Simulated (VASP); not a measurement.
# RbLi15Br16 (a cell with a defect) in VASP: single point with PBE

Aim: the single point of RbLi15Br16 (a cell with a defect) with PBE.

Program: VASP 6.6.1. These are calculated values, not measurements. Logs are shortened: lines on timing, memory, paths and dates and some standing lists are left out, and cuts for length are marked.

### 1 The cell of the first run

The cell holds a defect, 32 atoms: a = 9.542 Å, b = 9.542 Å, c = 9.542 Å, α = 109.47°, β = 109.47°, γ = 109.47°.

### 2 Single point, PBE

The input, INCAR:

```
PREC = Accurate
ENCUT = 650
EDIFF = 1E-6
ISMEAR = 0
SIGMA = 0.01
LREAL = Auto
LASPH = T
NELM = 120
ALGO = Normal
ISIF = 2
LWAVE = F
LCHARG = F
GGA = PE
NBANDS = 105
GGA_COMPAT = F
```

The input, KPOINTS:

```
Automatic mesh
0
Gamma
  2 2 2
  0.5 0.5 0.5
```

The input, POSCAR:

```
RbLi15Br16
1.0
    5.5088933364     -5.5088933364     -5.5088933364
   -5.5088933364     -5.5088933364      5.5088933364
   -5.5088933364      5.5088933364     -5.5088933364
Rb Li Br
1 15 16
Direct
    0.2500000000      0.2500000000      0.5000000000
    0.2500000000      0.5058340388      0.2441659612
    0.2500000000      0.7500000000      0.0000000000
   -0.0058340388      0.2500000000      0.7558340388
    0.2500000000     -0.0058340388      0.7558340388
   -0.0058340388      0.5058340388      0.5000000000
   -0.0058340388      0.7383319224      0.2441659612
    0.7500000000      0.2500000000      0.0000000000
    0.9941659612      0.9941659612      0.9883319224
    0.7616680776      0.5058340388      0.7558340388
    0.7500000000      0.7500000000      0.5000000000
    0.5058340388      0.2500000000      0.2441659612
    0.7383319224     -0.0058340388      0.2441659612
    0.5058340388      0.5058340388      0.0116680776
    0.5058340388      0.7616680776      0.7558340388
    0.5058340388     -0.0058340388      0.5000000000
    0.2500000000      0.5258919229      0.7758919229
    0.2500000000      0.7500000000      0.5000000000
    0.2500000000     -0.0258919229      0.2241080771
    0.0000000000      0.5000000000      0.0000000000
    0.2500000000      0.2500000000      0.0000000000
    0.0000000000      0.7500000000      0.7500000000
   -0.0258919229     -0.0258919229      0.5000000000
    0.7500000000      0.5000000000      0.2500000000
   -0.0258919229      0.2500000000      0.2241080771
    0.7500000000      0.7500000000      0.0000000000
    0.7500000000      0.0000000000      0.7500000000
    0.5258919229      0.5258919229      0.5000000000
    0.7500000000      0.2500000000      0.5000000000
    0.5000000000      0.7500000000      0.2500000000
    0.5000000000      0.0000000000      0.0000000000
    0.5258919229      0.2500000000      0.7758919229
```

Potentials or basis: VASP PAW PBE potentials, release 64 (Rb_sv, Li_sv, Br).

Run with:

```
> cat potpaw_PBE.64/Rb_sv/POTCAR potpaw_PBE.64/Li_sv/POTCAR potpaw_PBE.64/Br/POTCAR > POTCAR
> mpirun -np 1 vasp_std > vasp.out
```

OUTCAR:

```text
PREC = Accurate
   ENCUT = 650
   EDIFF = 1E-6
   ISMEAR = 0
   LREAL = Auto
   LASPH = T
   NELM = 120
   ISIF = 2
   GGA = PE

 ion  position               nearest neighbor table
   1  0.250  0.250  0.500-  17 3.04  19 3.04  23 3.04  25 3.04  28 3.04  32 3.04  10 3.99  15 3.99
                             7 3.99  13 3.99  14 3.99   9 3.99   6 3.99  12 3.99  16 3.99   2 3.99
   2  0.250  0.506  0.244-  20 2.69  30 2.69   1 3.99
   3  0.250  0.750  0.000-  17 2.47  19 2.47
   4  0.994  0.250  0.756-  20 2.69  27 2.69   1 3.99
   5  0.250  0.994  0.756-  22 2.69  31 2.69   1 3.99
   6  0.994  0.506  0.500-  22 2.69  24 2.69   1 3.99
   7  0.994  0.738  0.244-  20 2.69  24 2.69   1 3.99
   8  0.750  0.250  0.000-  25 2.47  32 2.47
   9  0.994  0.994  0.988-  22 2.69  27 2.69   1 3.99
  10  0.762  0.506  0.756-  20 2.69  22 2.69   1 3.99
  11  0.750  0.750  0.500-  23 2.47  28 2.47
  12  0.506  0.250  0.244-  24 2.69  31 2.69   1 3.99
  13  0.738  0.994  0.244-  30 2.69  31 2.69   1 3.99
  14  0.506  0.506  0.012-  24 2.69  30 2.69   1 3.99
  15  0.506  0.762  0.756-  27 2.69  31 2.69   1 3.99
  16  0.506  0.994  0.500-  27 2.69  30 2.69   1 3.99
  17  0.250  0.526  0.776-   3 2.47   1 3.04
  18  0.250  0.750  0.500-
  19  0.250  0.974  0.224-   3 2.47   1 3.04
  20  0.000  0.500  0.000-   2 2.69   4 2.69   7 2.69  10 2.69
  21  0.250  0.250  0.000-
  22  0.000  0.750  0.750-   5 2.69   6 2.69   9 2.69  10 2.69
  23  0.974  0.974  0.500-  11 2.47   1 3.04
  24  0.750  0.500  0.250-   6 2.69  12 2.69   7 2.69  14 2.69
  25  0.974  0.250  0.224-   8 2.47   1 3.04
  26  0.750  0.750  0.000-
  27  0.750  0.000  0.750-   4 2.69  16 2.69  15 2.69   9 2.69
  28  0.526  0.526  0.500-  11 2.47   1 3.04
  29  0.750  0.250  0.500-
  30  0.500  0.750  0.250-   2 2.69  16 2.69  14 2.69  13 2.69
  31  0.500  0.000  0.000-   5 2.69  12 2.69  13 2.69  15 2.69
  32  0.526  0.250  0.776-   8 2.47   1 3.04

  LATTYP: Found a body centered cubic cell.
 ALAT       =    11.0177866728

  Lattice vectors:

 A1 = (   5.5088933364,  -5.5088933364,  -5.5088933364)
 A2 = (  -5.5088933364,  -5.5088933364,   5.5088933364)
 A3 = (  -5.5088933364,   5.5088933364,  -5.5088933364)

Analysis of symmetry for initial positions (statically):
=====================================================================
 Subroutine PRICEL returns:
 Original cell was already a primitive cell.

 Routine SETGRP: Setting up the symmetry group for a
 body centered cubic supercell.

[... 167 lines left out ...]
   PSTRESS=    0.0 pullay stress
   NELECT =     166.0000    total number of electrons
   NUPDOWN=      -1.0000    fix difference up-down
   EMIN   =  10.00;   EMAX   =-10.00  energy-range for DOS
   EFERMI =   0.00;   METHOD = LEGACY
   ISMEAR =     0;   SIGMA  =   0.01  broadening in eV -4-tet -1-fermi 0-gaus
   EFERMI_NEDOS =   21; number of points for ismear=-14 and -15
   IALGO  =     38    algorithm
   IMIX   =      4    mixing-type and parameters
     AMIX     =   0.40;   BMIX     =  1.00
     AMIX_MAG =   1.60;   BMIX_MAG =  1.00
  volume/ion in A,a.u.               =      20.90       141.03
  Fermi-wavevector in a.u.,A,eV,Ry     =   1.028868  1.944279 14.402722  1.058570
  Thomas-Fermi vector in A             =   2.162887
   LORBIT       =      0    0 simple, 1 ext, 2 COOP (PROOUT), +10 PAW based schemes
   GGA     = PE    functional components
   LHFCALC =     F    Hartree Fock is set to
   AEXX    =    0.0000 exact exchange contribution
   IVDW    =     0    specifies the selected vdW correction
   LEPSILON=     F    determine dielectric tensor
   LRPA    =     F    only Hartree local field effects (RPA)
 non-spin polarized calculation
 Gauss-broadening in eV      SIGMA  =   0.01
  energy-cutoff  :      650.00
  volume of cell :      668.73
 maximum number of plane-waves:     25183
   NGX = 39   NGY = 39   NGZ = 39

 number of electron     165.9999996 magnetization

 Free energy of the ion-electron system (eV)
  ---------------------------------------------------
  ext. energy  EPLUGINS =         0.00000000
  ---------------------------------------------------
  free energy    TOTEN  =      -104.31376824 eV

  energy without entropy =     -104.31376824  energy(sigma->0) =     -104.31376824

 E-fermi :   0.5122     XC(G=0):  -8.5227

 val. band max:        0.3595808973   @ k =   0.2500   0.2500   0.2500
 cond. band min:       6.1280100294   @ k =  -0.2500   0.2500   0.2500
 fundamental gap:      5.7684291321
 Fermi energy:         0.5122388519

 k-point     1 :       0.2500    0.2500    0.2500
  band No.  band energies     occupation
      1     -44.0367      2.00000
      2     -44.0367      2.00000
      3     -44.0367      2.00000
      4     -44.0366      2.00000
      5     -44.0362      2.00000
      6     -44.0362      2.00000
[... 87 lines left out ...]
     94       7.1419      0.00000
     95       7.1419      0.00000

 k-point     2 :      -0.2500    0.2500    0.2500
  band No.  band energies     occupation
      1     -44.0369      2.00000
      2     -44.0366      2.00000
      3     -44.0366      2.00000
      4     -44.0364      2.00000
      5     -44.0364      2.00000
      6     -44.0363      2.00000
[... 87 lines left out ...]
     94       7.5848      0.00000
     95       7.6210      0.00000
 [bands above 95 left out]

------------------------ aborting loop because EDIFF is reached ----------------------------------------

  FORCE on cell =-STRESS in cart. coord.  units (eV):
  Direction    XX          YY          ZZ          XY          YZ          ZX
  --------------------------------------------------------------------------------------
  -------------------------------------------------------------------------------------
  Total        8.4920229      8.4920229      8.4920229      0.0000000     -0.0000000     -0.0000000
  in kB       20.3455135     20.3455135     20.3455135      0.0000000     -0.0000000     -0.0000000
  external PRESSURE =      20.3455135 kB  Pullay stress =       0.0000000 kB

 VOLUME and BASIS-vectors are now :
 -----------------------------------------------------------------------------
  energy-cutoff  :      650.00
  volume of cell :      668.73
      direct lattice vectors                 reciprocal lattice vectors
     5.508893336 -5.508893336 -5.508893336     0.000000000 -0.090762331 -0.090762331
    -5.508893336 -5.508893336  5.508893336    -0.090762331 -0.090762331  0.000000000
    -5.508893336  5.508893336 -5.508893336    -0.090762331  0.000000000 -0.090762331

 POSITION                                       TOTAL-FORCE (eV/Angst)
 -----------------------------------------------------------------------------------
     -2.75445      0.00000     -2.75445        -0.000000     -0.000000      0.000000
     -2.75445     -2.81872      0.06428        -0.000000      0.001449     -0.001449
     -2.75445     -5.50889      2.75445        -0.000000     -0.000000      0.000000
     -0.06428     -2.69017     -8.26334         0.001449     -0.001449      0.000000
     -8.26334     -2.69017     -0.06428        -0.000000     -0.001449      0.001449
     -0.06428     -5.50889     -5.44462         0.001449     -0.000000     -0.001449
[... 24 lines left out ...]
      2.75445     -2.75445     -2.75445        -0.000000     -0.000000      0.000000
     -2.75445      0.00000     -5.79417        -0.000000     -0.000000     -0.024994
 -----------------------------------------------------------------------------------
    total drift:                               -0.000000      0.000000     -0.000000

  FREE ENERGIE OF THE ION-ELECTRON SYSTEM (eV)
  ---------------------------------------------------
  free  energy   TOTEN  =      -104.3137682448 eV

  energy  without entropy=     -104.3137682448  energy(sigma->0) =     -104.31376824
```

OSZICAR:

```text
N       E                     dE             d eps       ncg     rms          rms(c)
DAV:   1     0.159177078432E+04    0.15918E+04   -0.75650E+04   420   0.177E+03
DAV:   2     0.128981781574E+03   -0.14628E+04   -0.13765E+04   500   0.396E+02
DAV:   3    -0.827563844614E+02   -0.21174E+03   -0.21072E+03   535   0.138E+02
DAV:   4    -0.101354603459E+03   -0.18598E+02   -0.18487E+02   712   0.417E+01
DAV:   5    -0.104888306340E+03   -0.35337E+01   -0.35313E+01   696   0.107E+01    0.104E+01
DAV:   6    -0.104252146142E+03    0.63616E+00   -0.18919E+00   528   0.382E+00    0.675E+00
DAV:   7    -0.104287360624E+03   -0.35214E-01   -0.13799E+00   624   0.271E+00    0.181E+00
DAV:   8    -0.104309246822E+03   -0.21886E-01   -0.26582E-01   560   0.119E+00    0.423E-01
DAV:   9    -0.104311523145E+03   -0.22763E-02   -0.24365E-02   616   0.338E-01    0.220E-01
DAV:  10    -0.104313294362E+03   -0.17712E-02   -0.37407E-03   584   0.152E-01    0.835E-02
DAV:  11    -0.104313688294E+03   -0.39393E-03   -0.50182E-04   560   0.642E-02    0.391E-02
DAV:  12    -0.104313762235E+03   -0.73941E-04   -0.18143E-04   568   0.384E-02    0.131E-02
DAV:  13    -0.104313765979E+03   -0.37440E-05   -0.26328E-05   560   0.135E-02    0.605E-03
DAV:  14    -0.104313768146E+03   -0.21666E-05   -0.37683E-06   464   0.473E-03    0.365E-03
DAV:  15    -0.104313768245E+03   -0.99208E-07   -0.97244E-07   336   0.352E-03
   1 F= -.10431377E+03 E0= -.10431377E+03  d E =-.260875-103
```

stdout:

```text
POSCAR found type information on POSCAR RbLiBr
 POSCAR found :  3 types and      32 ions
 scaLAPACK will be used
 LDA part: xc-table for (Slater+PW92), standard interpolation
 POSCAR, INCAR and KPOINTS ok, starting setup
 FFT: planning ... GRIDC
 FFT: planning ... GRID_SOFT
 FFT: planning ... GRID
 WAVECAR not read
 entering main loop
```

Run time: 4.1 min. Hardware: 1 thread of AMD EPYC 9R45 (Zen 5), shared host; peak memory 0.95 GiB.

Results:

| Property | Result |
| --- | --- |
| Free energy | -104.3138 eV |
| Pressure | 2.0 GPa |
| Largest force | 0.025 eV/Å |
| Band gap on the k mesh | 5.77 eV |

Forces on the atoms (eV/Å):
```
Rb   0.000  0.000  0.000
Li   0.000  0.001 -0.001
Li   0.000  0.000  0.000
Li   0.001 -0.001  0.000
Li   0.000 -0.001  0.001
Li   0.001  0.000 -0.001
Li  -0.001 -0.001  0.000
Li   0.000  0.000  0.000
Li  -0.001  0.000 -0.001
Li   0.000  0.001  0.001
Li   0.000  0.000  0.000
Li  -0.001  0.001  0.000
Li   0.000 -0.001 -0.001
Li   0.001  0.000  0.001
Li   0.001  0.001  0.000
Li  -0.001  0.000  0.001
Br  -0.025  0.000  0.000
Br   0.000  0.000  0.000
Br   0.025  0.000  0.000
Br   0.000  0.000  0.000
Br   0.000  0.000  0.000
Br   0.000  0.000  0.000
Br   0.000  0.025  0.000
Br   0.000  0.000  0.000
Br   0.000  0.000  0.025
Br   0.000  0.000  0.000
Br   0.000  0.000  0.000
Br   0.000 -0.025  0.000
Br   0.000  0.000  0.000
Br   0.000  0.000  0.000
Br   0.000  0.000  0.000
Br   0.000  0.000 -0.025
```
